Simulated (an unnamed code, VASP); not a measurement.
## CaF2 (Fluorite) in two plane-wave programs

Aim: how closely do two programs agree when they are given the same cell, functional and k mesh? The cell is taken from a series of VASP runs on this material, whose earlier steps may have relaxed, scaled or displaced it; both programs get it as it stands.

Calculated with the unnamed code; plane waves, with VASP 6.6.1 beside it; zone-centre phonons at LDA.

### 1. Set-up

It takes space group Fm-3m (No. 225, cubic). The conventional cell has a = 5.338 Å, b = 5.338 Å, c = 5.338 Å, α = 90.00°, β = 90.00°, γ = 90.00°. Nearest to Ca lie 8 F at 2.31 Å. Nearest to F lie 4 Ca at 2.31 Å. Farther neighbours and most contacts between anions are not listed.

### 2. VASP: zone-centre phonons, LDA

Second derivatives magnify differences that forces hide, and they need a tight electronic threshold.

Lines of VASP's logs that name or quote its potential files are left out.

Input file INCAR:

```
SYSTEM = CaF2
PREC = Accurate
ENCUT = 520
EDIFF = 1E-08
NELM = 100
ISMEAR = 0
SIGMA = 0.05
LREAL = .FALSE.
ALGO = Normal
GGA = CA
NBANDS = 18
LORBIT = 11
LWAVE = .FALSE.
LCHARG = .FALSE.
KPAR = 2
IBRION = 8
LEPSILON = .TRUE.
ISIF = 2
```

Input file POSCAR:

```
CaF2
1.0
    0.0000000000      2.6688816037      2.6688816037
    2.6688816037      0.0000000000      2.6688816037
    2.6688816037      2.6688816037      0.0000000000
Ca F
1 2
Direct
    0.0000000000      0.0000000000      0.0000000000
    0.2500000000      0.2500000000      0.2500000000
    0.7500000000      0.7500000000      0.7500000000
```

Input file KPOINTS:

```
Automatic mesh
0
Gamma
7 7 7
0 0 0
```

Potentials, in the order of the species: Ca_sv and F (LDA family, release 64).

Started as:

```
> mpirun -np 2 vasp_std
```

Numbers of over 12 decimals in the logs are rounded to 6 here.

What it wrote:

```text
[banner, memory and clock lines left out]
running    2 mpi-ranks, on    1 nodes
 distrk:  each k-point on    1 cores,    2 groups
 distr:  one band on    1 cores,    1 groups

 POSCAR found type information on POSCAR CaF
 POSCAR found :  2 types and       3 ions
 LDA part: xc-table for (Slater(with rela. corr.)+CA(PZ))
 , standard interpolation
 POSCAR, INCAR and KPOINTS ok, starting setup
 FFT: planning ... GRIDC
 FFT: planning ... GRID_SOFT
 FFT: planning ... GRID
 WAVECAR not read
 entering main loop
       N       E                     dE             d eps       ncg     rms          rms(c)
DAV:   1     0.213720100317E+03    0.21372E+03   -0.13655E+04   720   0.137E+03
DAV:   2    -0.100119319296E+02   -0.22373E+03   -0.21614E+03   906   0.360E+02
DAV:   3    -0.199711094230E+02   -0.99592E+01   -0.99332E+01   790   0.825E+01
DAV:   4    -0.202847844718E+02   -0.31368E+00   -0.31341E+00  1160   0.116E+01
DAV:   5    -0.202873498402E+02   -0.25654E-02   -0.25652E-02   798   0.109E+00    0.770E+00
DAV:   6    -0.190688235264E+02    0.12185E+01   -0.53213E+00   738   0.164E+01    0.303E+00
DAV:   7    -0.190269539410E+02    0.41870E-01   -0.15603E-01   834   0.373E+00    0.165E+00
DAV:   8    -0.190066921643E+02    0.20262E-01   -0.30083E-02   902   0.194E+00    0.172E-01
DAV:   9    -0.190070901534E+02   -0.39799E-03   -0.45017E-03   976   0.519E-01    0.114E-01
DAV:  10    -0.190072294644E+02   -0.13931E-03   -0.39010E-04   838   0.170E-01    0.237E-02
DAV:  11    -0.190072359049E+02   -0.64405E-05   -0.24572E-05   834   0.527E-02    0.101E-02
DAV:  12    -0.190072350838E+02    0.82111E-06   -0.91767E-06  1148   0.280E-02    0.327E-03
DAV:  13    -0.190072351928E+02   -0.10896E-06   -0.11435E-06   810   0.108E-02    0.220E-03
DAV:  14    -0.190072351165E+02    0.76294E-07   -0.41345E-07   804   0.471E-03    0.280E-04
DAV:  15    -0.190072351168E+02   -0.30286E-09   -0.44091E-09   464   0.753E-04
   1 F= -.19007235E+02 E0= -.19007235E+02  d E =-.350942E-20
 Linear response reoptimize wavefunctions to high precision
DAV:   1    -0.190072351167E+02    0.87766E-10   -0.15457E-09   576   0.382E-04
DAV:   2    -0.190072351168E+02   -0.60027E-10   -0.36168E-10   378   0.135E-04
 Linear response G [H, r] |phi>, progress :
  Direction:   1
       N       E                     dE             d eps       ncg     rms
RMM:   1    -0.814378339404E+02   -0.81438E+02    0.54717E+02  1327   0.151E+02
RMM:   2    -0.819576869438E+02   -0.51985E+00   -0.12670E+01  1183   0.296E+01
RMM:   3    -0.827069911381E+02   -0.74930E+00   -0.40960E+00  1524   0.871E+00
RMM:   4    -0.828766203758E+02   -0.16963E+00   -0.78896E-01  1678   0.319E+00
RMM:   5    -0.829101530039E+02   -0.33533E-01   -0.13291E-01  1656   0.117E+00
RMM:   6    -0.829150143770E+02   -0.48614E-02   -0.28105E-02  1686   0.504E-01
RMM:   7    -0.829161061936E+02   -0.10918E-02   -0.59907E-04  1686   0.224E-01
RMM:   8    -0.829161256737E+02   -0.19480E-04   -0.80192E-02  1624   0.104E-01
RMM:   9    -0.829163627112E+02   -0.23704E-03   -0.81204E-02  1613   0.486E-02
RMM:  10    -0.829165115918E+02   -0.14888E-03   -0.14796E-02  1613   0.235E-02
RMM:  11    -0.829164075382E+02    0.10405E-03   -0.14673E-02  1607   0.113E-02
RMM:  12    -0.829164514547E+02   -0.43916E-04   -0.62472E-03  1569   0.549E-03
RMM:  13    -0.829164283592E+02    0.23095E-04   -0.35926E-03  1514   0.268E-03
RMM:  14    -0.829164375656E+02   -0.92065E-05   -0.17546E-03  1426   0.136E-03
RMM:  15    -0.829164315922E+02    0.59735E-05   -0.77130E-04  1323   0.684E-04
RMM:  16    -0.829164339039E+02   -0.23118E-05   -0.45166E-04  1184   0.359E-04
RMM:  17    -0.829164323416E+02    0.15623E-05   -0.16888E-04  1066   0.195E-04
RMM:  18    -0.829164330697E+02   -0.72812E-06   -0.14095E-04   955   0.117E-04
RMM:  19    -0.829164326149E+02    0.45484E-06   -0.45129E-05   837   0.794E-05
RMM:  20    -0.829164327093E+02   -0.94398E-07   -0.36864E-05   763   0.626E-05
RMM:  21    -0.829164327090E+02    0.32040E-09   -0.21566E-07   702   0.549E-05
RMM:  22    -0.829164327252E+02   -0.16292E-07   -0.74763E-07   670   0.508E-05
RMM:  23    -0.829164327341E+02   -0.88813E-08   -0.14272E-08   644   0.485E-05
 Linear response G [H, r] |phi>, progress :
  Direction:   2
       N       E                     dE             d eps       ncg     rms
RMM:   1    -0.805789708040E+02   -0.80579E+02    0.56952E+02  1338   0.151E+02
RMM:   2    -0.809367962681E+02   -0.35783E+00   -0.12552E+01  1195   0.290E+01
RMM:   3    -0.816780239238E+02   -0.74123E+00   -0.39164E+00  1530   0.831E+00
RMM:   4    -0.818341188959E+02   -0.15609E+00   -0.72034E-01  1688   0.310E+00
RMM:   5    -0.818659313021E+02   -0.31812E-01   -0.13189E-01  1671   0.119E+00
RMM:   6    -0.818708521257E+02   -0.49208E-02   -0.27584E-02  1692   0.516E-01
RMM:   7    -0.818719428590E+02   -0.10907E-02   -0.51599E-04  1695   0.231E-01
RMM:   8    -0.818723290860E+02   -0.38623E-03   -0.12135E-01  1635   0.109E-01
[...]
RMM:   8    -0.151352624890E+00    0.33160E-04   -0.26536E-05  3228   0.172E-02    0.314E-03
RMM:   9    -0.151357406930E+00   -0.47820E-05   -0.14747E-05  3333   0.786E-03    0.300E-03
RMM:  10    -0.151354451902E+00    0.29550E-05   -0.87248E-06  3256   0.418E-03    0.524E-03
RMM:  11    -0.151367392484E+00   -0.12941E-04   -0.37411E-06  2955   0.350E-03    0.125E-03
[...]
RMM:  19    -0.151371636547E+00    0.14967E-07   -0.36812E-10  1351   0.488E-05    0.140E-06
 change of polarisation eV/A/(eV/A) component  2 :     0.001     0.285    -0.002
 dielectric tensor                  component  2 :     0.005     2.359    -0.008
 Linear response to external field, progress :
  Direction:   3
       N       E                     dE             d eps       ncg     rms          rms(c)
RMM:   1    -0.150877891156E+00   -0.15088E+00   -0.20700E-01  3044   0.361E+00
RMM:   2    -0.153305954926E+00   -0.24281E-02   -0.23401E-02  2665   0.789E-01    0.683E-01
RMM:   3    -0.146002365095E+00    0.73036E-02   -0.92597E-03  2607   0.703E-01    0.335E-01
RMM:   4    -0.148283986409E+00   -0.22816E-02   -0.46452E-03  2812   0.531E-01    0.101E-01
RMM:   5    -0.150899112133E+00   -0.26151E-02   -0.17937E-03  2967   0.239E-01    0.206E-02
RMM:   6    -0.151295847492E+00   -0.39674E-03   -0.40820E-04  3199   0.892E-02    0.115E-02
RMM:   7    -0.151385732271E+00   -0.89885E-04   -0.69033E-05  3129   0.380E-02    0.327E-03
RMM:   8    -0.151352580806E+00    0.33151E-04   -0.24543E-05  3263   0.176E-02    0.314E-03
RMM:   9    -0.151356936011E+00   -0.43552E-05   -0.10620E-05  3367   0.805E-03    0.312E-03
RMM:  10    -0.151354113515E+00    0.28225E-05   -0.76226E-06  3271   0.435E-03    0.554E-03
RMM:  11    -0.151367619790E+00   -0.13506E-04   -0.34280E-06  2950   0.370E-03    0.118E-03
RMM:  12    -0.151370617499E+00   -0.29977E-05   -0.20910E-06  3220   0.172E-03    0.436E-04
RMM:  13    -0.151371278738E+00   -0.66124E-06   -0.97011E-07  3201   0.631E-04    0.486E-04
RMM:  14    -0.151372294286E+00   -0.10155E-05   -0.43688E-07  2960   0.365E-04    0.436E-04
RMM:  15    -0.151372250451E+00    0.43835E-07   -0.13857E-07  2961   0.168E-04    0.317E-04
RMM:  16    -0.151372076332E+00    0.17412E-06   -0.10476E-07  2642   0.116E-04    0.183E-04
RMM:  17    -0.151371805859E+00    0.27047E-06   -0.14470E-08  2461   0.100E-04    0.647E-05
RMM:  18    -0.151371697884E+00    0.10798E-06   -0.16588E-09  2178   0.706E-05    0.753E-06
 change of polarisation eV/A/(eV/A) component  3 :     0.000    -0.001     0.285
 dielectric tensor                  component  3 :     0.002    -0.005     2.359
 Linear response DOF=           2
 Linear response progress:
  Degree of freedom:   1/  2
       N       E                     dE             d eps       ncg     rms          rms(c)
RMM:   1    -0.439168982768E+00   -0.43917E+00    0.24487E-01  1702   0.943E+00
RMM:   2    -0.403328508338E+00    0.35840E-01   -0.46206E-02  2238   0.194E+00    0.214E-01
RMM:   3    -0.404281866692E+00   -0.95336E-03   -0.20355E-02  2892   0.580E-01    0.156E-01
RMM:   4    -0.404647131205E+00   -0.36526E-03   -0.33915E-03  3134   0.245E-01    0.831E-02
RMM:   5    -0.404396083459E+00    0.25105E-03   -0.37866E-04  2964   0.115E-01    0.109E-02
RMM:   6    -0.404483864258E+00   -0.87781E-04   -0.17872E-04  3279   0.539E-02    0.117E-02
RMM:   7    -0.404473934368E+00    0.99299E-05   -0.35860E-05  3322   0.245E-02    0.807E-03
RMM:   8    -0.404446965772E+00    0.26969E-04   -0.11221E-05  3248   0.123E-02    0.440E-03
RMM:   9    -0.404428958558E+00    0.18007E-04   -0.10260E-05  3153   0.784E-03    0.996E-04
RMM:  10    -0.404428090782E+00    0.86778E-06   -0.61600E-06  3406   0.455E-03    0.576E-04
RMM:  11    -0.404428483279E+00   -0.39250E-06   -0.52901E-06  3354   0.283E-03    0.434E-04
RMM:  12    -0.404426262580E+00    0.22207E-05   -0.62036E-06  3246   0.203E-03    0.656E-05
RMM:  13    -0.404426169633E+00    0.92947E-07   -0.30019E-06  3504   0.143E-03    0.913E-05
RMM:  14    -0.404426521039E+00   -0.35141E-06   -0.29869E-06  3399   0.107E-03    0.974E-05
[...]
RMM:  20    -0.404427584192E+00   -0.64228E-07   -0.76968E-07  3102   0.286E-04    0.469E-05
RMM:  21    -0.404427577511E+00    0.66815E-08   -0.57422E-07  2857   0.234E-04    0.526E-05
RMM:  22    -0.404427614431E+00   -0.36920E-07   -0.52533E-07  2786   0.196E-04    0.544E-05
RMM:  23    -0.404427385345E+00    0.22909E-06   -0.40374E-07  3349   0.183E-04    0.870E-05
RMM:  24    -0.404427278545E+00    0.10680E-06   -0.35412E-07  3144   0.147E-04    0.105E-04
RMM:  25    -0.404427294752E+00   -0.16207E-07   -0.28802E-07  2878   0.117E-04    0.105E-04
RMM:  26    -0.404427303736E+00   -0.89847E-08   -0.25203E-07  2585   0.976E-05    0.107E-04
RMM:  27    -0.404427292756E+00    0.10980E-07   -0.19268E-07  2536   0.828E-05    0.110E-04
 first order change of Fermi-energy  -0.22593E-04
 force on displaced ion       1 direction 1 :  -5.709   0.000   0.000
 Born effective charge ion    1 direction 1 :   2.376   0.000   0.000
 Linear response progress:
  Degree of freedom:   2/  2
       N       E                     dE             d eps       ncg     rms          rms(c)
RMM:   1    -0.535114448634E+00   -0.53511E+00    0.49158E-01  4589   0.450E+00
RMM:   2    -0.522237059310E+00    0.12877E-01   -0.13588E-02  3869   0.892E-01    0.891E-02
RMM:   3    -0.523528119842E+00   -0.12911E-02   -0.14427E-03  4669   0.205E-01    0.460E-02
RMM:   4    -0.525171743286E+00   -0.16436E-02   -0.61141E-04  4514   0.131E-01    0.984E-03
RMM:   5    -0.525317372415E+00   -0.14563E-03   -0.20244E-04  5464   0.505E-02    0.396E-03
RMM:   6    -0.525296024021E+00    0.21348E-04   -0.28606E-05  5589   0.195E-02    0.158E-03
RMM:   7    -0.525283050309E+00    0.12974E-04   -0.47111E-06  5528   0.796E-03    0.495E-04
RMM:   8    -0.525284354951E+00   -0.13046E-05   -0.95027E-07  5684   0.341E-03    0.183E-04
RMM:   9    -0.525285710155E+00   -0.13552E-05   -0.10015E-06  5673   0.151E-03    0.773E-05
RMM:  10    -0.525285262839E+00    0.44732E-06    0.44819E-07  5736   0.710E-04    0.456E-05
RMM:  11    -0.525285254520E+00    0.83183E-08    0.30988E-07  5913   0.340E-04    0.143E-05
RMM:  12    -0.525285280979E+00   -0.26458E-07   -0.23428E-07  5972   0.164E-04    0.682E-06
RMM:  13    -0.525285214153E+00    0.66825E-07    0.40767E-08  5967   0.786E-05    0.719E-06
RMM:  14    -0.525285266839E+00   -0.52685E-07   -0.18902E-08  5945   0.384E-05    0.260E-06
RMM:  15    -0.525285287281E+00   -0.20442E-07    0.88625E-09  6013   0.189E-05    0.630E-07
RMM:  16    -0.525285282422E+00    0.48588E-08    0.36687E-09  5563   0.913E-06    0.136E-06
 first order change of Fermi-energy   0.44438E-04
 force on displaced ion       2 direction 1 :  -5.445  -0.000  -0.000
 Born effective charge ion    2 direction 1 :  -1.189   0.000   0.000
 Born effective charges drift removed
 Linear response finished
```

Hardware: 2 MPI ranks of Intel Xeon Platinum 8259CL at 2.50GHz (Skylake/Cascade Lake), shared host.

[end of part 1 of 2]

[Lines on the potential files, build, host, timing and source positions are cut from VASP's logs without a mark.]

[Logs are printed without paths, hosts, clocks, repeated set-up lines and the standing remarks that a program may print on its own settings, such as how far it seeks lower states.]

[Hosts, paths, dates, database ids (printed as entryN), source tags and the programs' standing remarks are cut or masked in the printed files.]
